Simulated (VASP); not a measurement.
# AgPt3 (Pm-3m) in VASP: electric field gradients with PBE

Aim: the electric field gradients of AgPt3 with PBE.

Program: VASP 6.6.1. These are calculated values, not measurements. Logs are shortened: lines on timing, memory, paths and dates and some standing lists are left out, and cuts for length are marked.

**1. Starting point**

Symmetry: Pm-3m, No. 221, cubic system. The conventional cell has a = 3.900 Å, b = 3.900 Å, c = 3.900 Å, α = 90.00°, β = 90.00°, γ = 90.00°. Around Ag (site symmetry m-3m) lie 12 Pt at 2.76 Å. Around Pt (site symmetry 4/mmm) lie 4 Ag at 2.76 Å and 8 Pt at 2.76 Å.

**2. Electric field gradients, PBE**

Input file INCAR:

```
SYSTEM = AgPt3
ALGO = Normal
EDIFF = 1E-8
ENCUT = 520
GGA = PE
ISIF = 2
ISMEAR = -1
LASPH = .True.
LCHARG = .False.
LEFG = .True.
LREAL = .False.
LWAVE = .False.
NBANDS = 28
NELM = 60
PREC = Accurate
SIGMA = 0.08
```

Input file KPOINTS:

```
k-points
0
Gamma
  9 9 9
  0 0 0
```

Input file POSCAR:

```
AgPt3
1.0
    3.9000000000      0.0000000000      0.0000000000
    0.0000000000      3.9000000000      0.0000000000
    0.0000000000      0.0000000000      3.9000000000
Ag Pt
1 3
Direct
    0.0000000000      0.0000000000      0.0000000000
    0.0000000000      0.5000000000      0.5000000000
    0.5000000000      0.0000000000      0.5000000000
    0.5000000000      0.5000000000      0.0000000000
```

Potentials or basis: VASP PAW PBE potentials, release 64 (Ag, Pt).

Run with:

```console
> cat potpaw_PBE.64/Ag/POTCAR potpaw_PBE.64/Pt/POTCAR > POTCAR
> mpirun -np 1 vasp_std > vasp.out
```

OUTCAR:

```text
SYSTEM = AgPt3
   EDIFF = 1E-8
   ENCUT = 520
   GGA = PE
   ISIF = 2
   ISMEAR = -1
   LASPH = .True.
   LREAL = .False.
   NELM = 60
   PREC = Accurate

 ion  position               nearest neighbor table
   1  0.000  0.000  0.000-   2 2.76   3 2.76   4 2.76   2 2.76   3 2.76   2 2.76   4 2.76   2 2.76
                             3 2.76   4 2.76   3 2.76   4 2.76
   2  0.000  0.500  0.500-   1 2.76   3 2.76   4 2.76   1 2.76   4 2.76   1 2.76   3 2.76   1 2.76
                             3 2.76   4 2.76   4 2.76   3 2.76
   3  0.500  0.000  0.500-   1 2.76   2 2.76   4 2.76   1 2.76   4 2.76   2 2.76   4 2.76   4 2.76
                             1 2.76   2 2.76   1 2.76   2 2.76
   4  0.500  0.500  0.000-   1 2.76   2 2.76   3 2.76   2 2.76   3 2.76   1 2.76   3 2.76   3 2.76
                             1 2.76   2 2.76   2 2.76   1 2.76

  LATTYP: Found a simple cubic cell.
 ALAT       =     3.9000000000

  Lattice vectors:

 A1 = (   3.9000000000,   0.0000000000,   0.0000000000)
 A2 = (   0.0000000000,   3.9000000000,   0.0000000000)
 A3 = (   0.0000000000,   0.0000000000,   3.9000000000)

Analysis of symmetry for initial positions (statically):
=====================================================================
 Subroutine PRICEL returns:
 Original cell was already a primitive cell.

 Routine SETGRP: Setting up the symmetry group for a
 simple cubic supercell.

 Subroutine GETGRP returns: Found 48 space group operations
 (whereof 48 operations were pure point group operations)
 out of a pool of 48 trial point group operations.

The static configuration has the point symmetry O_h .

Analysis of symmetry for dynamics (positions and initial velocities):
=====================================================================
 Subroutine PRICEL returns:
 Original cell was already a primitive cell.

 Routine SETGRP: Setting up the symmetry group for a
 simple cubic supercell.

 Subroutine GETGRP returns: Found 48 space group operations
 (whereof 48 operations were pure point group operations)
 out of a pool of 48 trial point group operations.

The dynamic configuration has the point symmetry O_h .

 Subroutine INISYM returns: Found 48 space group operations
 (whereof 48 operations are pure point group operations),
 and found     1 'primitive' translations

----------------------------------------------------------------------------------------

                                     Primitive cell

  volume of cell :      59.3190

  direct lattice vectors                    reciprocal lattice vectors
     3.900000000  0.000000000  0.000000000     0.256410256  0.000000000  0.000000000
     0.000000000  3.900000000  0.000000000     0.000000000  0.256410256  0.000000000
     0.000000000  0.000000000  3.900000000     0.000000000  0.000000000  0.256410256

  length of vectors
     3.900000000  3.900000000  3.900000000     0.256410256  0.256410256  0.256410256

  position of ions in fractional coordinates (direct lattice)
     0.000000000  0.000000000  0.000000000
     0.000000000  0.500000000  0.500000000
     0.500000000  0.000000000  0.500000000
     0.500000000  0.500000000  0.000000000

  ion indices of the primitive-cell ions
   primitive index   ion index
                 1           1
                 2           2
                 3           3
                 4           4

----------------------------------------------------------------------------------------

 KPOINTS: k-points

Automatic generation of k-mesh.
 Grid dimensions read from file:
 generate k-points for:    9    9    9

 Generating k-lattice:

  Cartesian coordinates                     Fractional coordinates (reciprocal lattice)
     0.028490028  0.000000000  0.000000000     0.111111111  0.000000000  0.000000000
     0.000000000  0.028490028  0.000000000     0.000000000  0.111111111  0.000000000
     0.000000000  0.000000000  0.028490028     0.000000000  0.000000000  0.111111111

  Length of vectors
     0.028490028  0.028490028  0.028490028

  Shift w.r.t. Gamma in fractional coordinates (k-lattice)
     0.000000000  0.000000000  0.000000000

 Subroutine IBZKPT returns following result:
 ===========================================

 Found     35 irreducible k-points:

 Following reciprocal coordinates:
            Coordinates               Weight
  0.000000  0.000000  0.000000      1.000000
  0.111111  0.000000  0.000000      6.000000
  0.222222  0.000000  0.000000      6.000000
  0.333333  0.000000  0.000000      6.000000
  0.444444  0.000000  0.000000      6.000000
  0.111111  0.111111  0.000000     12.000000
[... 16 lines left out ...]
  0.333333  0.333333  0.111111     24.000000
  0.444444  0.333333  0.111111     48.000000
 [... further k-points ...]
   k-points           NKPTS =     35   k-points in BZ     NKDIM =     35   number of bands    NBANDS=     28
   number of dos      NEDOS =    301   number of ions     NIONS =      4
   total plane-waves  NPLWV =  27000
   dimension x,y,z NGX =    30 NGY =   30 NGZ =   30
   dimension x,y,z NGXF=    60 NGYF=   60 NGZF=   60
   ions per type =               1   3
   NGX,Y,Z   is equivalent  to a cutoff of  12.79, 12.79, 12.79 a.u.
   NGXF,Y,Z  is equivalent  to a cutoff of  25.58, 25.58, 25.58 a.u.
 SYSTEM =  AgPt3
   PREC   = accura    normal or accurate (medium, high low for compatibility)
   ISTART =      0    job   : 0-new  1-cont  2-samecut
   ICHARG =      2    charge: 1-file 2-atom 10-const
   ISPIN  =      1    spin polarized calculation?
   LNONCOLLINEAR =      F non collinear calculations
   LSORBIT =      F    spin-orbit coupling
   LASPH  =      T    aspherical Exc in radial PAW
   ENCUT  =  520.0 eV  38.22 Ry    6.18 a.u.   7.25  7.25  7.25*2*pi/ulx,y,z
   NELM   =     60;   NELMIN=  2; NELMDL= -5     # of ELM steps
   EDIFF  = 0.1E-07   stopping-criterion for ELM
   LREAL  =      F    real-space projection
   EDIFFG = 0.1E-06   stopping-criterion for IOM
   NSW    =      0    number of steps for IOM
   IBRION =     -1    ionic relax: 0-MD 1-quasi-New 2-CG
   NFREE  =      0    steps in history (QN), initial steepest desc. (CG)
   ISIF   =      2    stress and relaxation
   ISYM   =      2    0-nonsym 1-usesym 2-fastsym
   POTIM  = 0.5000    time-step for ionic-motion
   TEBEG  =    0.0;   TEEND  =   0.0 temperature during run
   PSTRESS=    0.0 pullay stress
   NELECT =      41.0000    total number of electrons
   NUPDOWN=      -1.0000    fix difference up-down
   EMIN   =  10.00;   EMAX   =-10.00  energy-range for DOS
   EFERMI =   0.00;   METHOD = LEGACY
   ISMEAR =    -1;   SIGMA  =   0.08  broadening in eV -4-tet -1-fermi 0-gaus
   EFERMI_NEDOS =   21; number of points for ismear=-14 and -15
   IALGO  =     38    algorithm
   IMIX   =      4    mixing-type and parameters
     AMIX     =   0.40;   BMIX     =  1.00
     AMIX_MAG =   1.60;   BMIX_MAG =  1.00
  volume/ion in A,a.u.               =      14.83       100.08
  Fermi-wavevector in a.u.,A,eV,Ry     =   1.447454  2.735292 28.505890  2.095124
  Thomas-Fermi vector in A             =   2.565407
   LORBIT       =      0    0 simple, 1 ext, 2 COOP (PROOUT), +10 PAW based schemes
   GGA     = PE    functional components
   LHFCALC =     F    Hartree Fock is set to
   AEXX    =    0.0000 exact exchange contribution
   IVDW    =     0    specifies the selected vdW correction
   LEPSILON=     F    determine dielectric tensor
   LRPA    =     F    only Hartree local field effects (RPA)
 non-spin polarized calculation
  energy-cutoff  :      520.00
  volume of cell :       59.32
 maximum number of plane-waves:      1614
 NGX is ok and might be reduce to    30
   NGX = 15   NGY = 15   NGZ = 15

 number of electron      41.0000009 magnetization

 Free energy of the ion-electron system (eV)
  ---------------------------------------------------
  ext. energy  EPLUGINS =         0.00000000
  ---------------------------------------------------
  free energy    TOTEN  =       -20.70259187 eV

  energy without entropy =      -20.63361964  energy(sigma->0) =      -20.66810576

 E-fermi :  11.0189     XC(G=0): -13.4576

 val. band max:       11.0158428905   @ k =   0.4444   0.4444   0.3333
 cond. band min:      11.0293349782   @ k =   0.4444   0.2222   0.1111
 fundamental gap:      0.0134920877
 Fermi energy:        11.0188763996

 k-point     1 :       0.0000    0.0000    0.0000
  band No.  band energies     occupation
      1       1.2562      2.00000
      2       3.9773      2.00000
      3       3.9773      2.00000
      4       4.1488      2.00000
      5       4.4057      2.00000
      6       4.4057      2.00000
[... 20 lines left out ...]
     27      21.3142      0.00000
     28      22.4895      0.00000

 k-point     2 :       0.1111    0.0000    0.0000
  band No.  band energies     occupation
      1       1.4189      2.00000
      2       4.0528      2.00000
      3       4.0862      2.00000
      4       4.2550      2.00000
      5       4.4681      2.00000
      6       4.5015      2.00000
[... 20 lines left out ...]
     27      21.6719      0.00000
     28      22.5043      0.00000

 k-point     3 :       0.2222    0.0000    0.0000
  band No.  band energies     occupation
      1       1.8924      2.00000
      2       4.2356      2.00000
      3       4.3867      2.00000
      4       4.5649      2.00000
      5       4.6503      2.00000
      6       4.7858      2.00000
[... 20 lines left out ...]
     27      22.0567      0.00000
     28      22.0567      0.00000

 k-point     4 :       0.3333    0.0000    0.0000
  band No.  band energies     occupation
      1       2.6205      2.00000
      2       4.3932      2.00000
      3       4.7872      2.00000
      4       4.9349      2.00000
      5       5.0102      2.00000
      6       5.2459      2.00000
[... 578 lines left out ...]
     27      22.6068      0.00000
     28      23.1819      0.00000

 k-point    23 :       0.3333    0.3333    0.1111
  band No.  band energies     occupation
      1       3.7008      2.00000
      2       4.9704      2.00000
      3       4.9718      2.00000
      4       5.3555      2.00000
      5       5.7773      2.00000
      6       5.8155      2.00000
[... 20 lines left out ...]
     27      20.8991      0.00000
     28      22.6513      0.00000

 k-point    24 :       0.4444    0.3333    0.1111
  band No.  band energies     occupation
      1       4.2401      2.00000
      2       4.8086      2.00000
      3       5.1519      2.00000
      4       5.6049      2.00000
      5       5.8463      2.00000
      6       6.0896      2.00000
[... 20 lines left out ...]
     27      21.9433      0.00000
     28      23.0600      0.00000

 [... further k-points ...]

------------------------ aborting loop because EDIFF is reached ----------------------------------------

  FORCE on cell =-STRESS in cart. coord.  units (eV):
  Direction    XX          YY          ZZ          XY          YZ          ZX
  --------------------------------------------------------------------------------------
  -------------------------------------------------------------------------------------
  Total        6.7934695      6.7934695      6.7934695      0.0000000      0.0000000     -0.0000000
  in kB      183.4883054    183.4883054    183.4883054      0.0000000      0.0000000     -0.0000000
  external PRESSURE =     183.4883054 kB  Pullay stress =       0.0000000 kB

 VOLUME and BASIS-vectors are now :
 -----------------------------------------------------------------------------
  energy-cutoff  :      520.00
  volume of cell :       59.32
      direct lattice vectors                 reciprocal lattice vectors
     3.900000000  0.000000000  0.000000000     0.256410256  0.000000000  0.000000000
     0.000000000  3.900000000  0.000000000     0.000000000  0.256410256  0.000000000
     0.000000000  0.000000000  3.900000000     0.000000000  0.000000000  0.256410256

 POSITION                                       TOTAL-FORCE (eV/Angst)
 -----------------------------------------------------------------------------------
      0.00000      0.00000      0.00000         0.000000      0.000000      0.000000
      0.00000      1.95000      1.95000         0.000000      0.000000      0.000000
      1.95000      0.00000      1.95000         0.000000      0.000000      0.000000
      1.95000      1.95000      0.00000         0.000000      0.000000      0.000000
 -----------------------------------------------------------------------------------
    total drift:                                0.000000      0.000000     -0.000000

  FREE ENERGIE OF THE ION-ELECTRON SYSTEM (eV)
  ---------------------------------------------------
  free  energy   TOTEN  =       -20.7025918702 eV

  energy  without entropy=      -20.6336196439  energy(sigma->0) =      -20.66810576

 Electric field gradients (V/A^2)
---------------------------------------------------------------------
 ion       V_xx      V_yy      V_zz      V_xy      V_xz      V_yz
---------------------------------------------------------------------
   1      -0.000    -0.000     0.000     0.000     0.000    -0.000
   2     -13.079     6.540     6.540    -0.000     0.000    -0.000
   3       6.540   -13.079     6.540    -0.000     0.000     0.000
   4       6.540     6.540   -13.079     0.000     0.000     0.000
---------------------------------------------------------------------

 Electric field gradients after diagonalization (V/A^2)
 (convention: |V_zz| > |V_xx| > |V_yy|)
----------------------------------------------------------------------
 ion       V_xx      V_yy      V_zz     asymmetry (V_yy - V_xx)/ V_zz
----------------------------------------------------------------------
   1      -0.000    -0.000     0.000       0.036
   2       6.540     6.540   -13.079       0.000
   3       6.540     6.540   -13.079       0.000
   4       6.540     6.540   -13.079       0.000
----------------------------------------------------------------------

           NMR quadrupolar parameters

 Cq : quadrupolar parameter    Cq=e*Q*V_zz/h
 eta: asymmetry parameters     (V_yy - V_xx)/ V_zz
 Q  : nuclear electric quadrupole moment in mb (millibarn)
----------------------------------------------------------------------
 ion       Cq(MHz)       eta       Q (mb)
----------------------------------------------------------------------
   1       0.000       0.036       1.000
   2      -0.032       0.000       1.000
   3      -0.032       0.000       1.000
   4      -0.032       0.000       1.000
----------------------------------------------------------------------
```

Wall time 38 s (1 thread of Intel Xeon 6975P-C (Granite Rapids), shared host); peak memory 0.2 GiB.

Results:

```yaml
Free_energy: -20.7026 eV
Pressure: 18.3 GPa
Band_gap_on_the_k_mesh: none (metal or under the smearing width)
```

Electric field gradients, principal values (V/Å²):
| atom | Vxx | Vyy | Vzz |
| --- | --- | --- | --- |
| 1 Ag | 0.000 | 0.000 | 0.000 |
| 2 Pt | 6.540 | 6.540 | -13.079 |
| 3 Pt | 6.540 | 6.540 | -13.079 |
| 4 Pt | 6.540 | 6.540 | -13.079 |

Caveat: so large a pressure means that the cell lies far from this level's equilibrium, or that cutoff or potentials fall short.
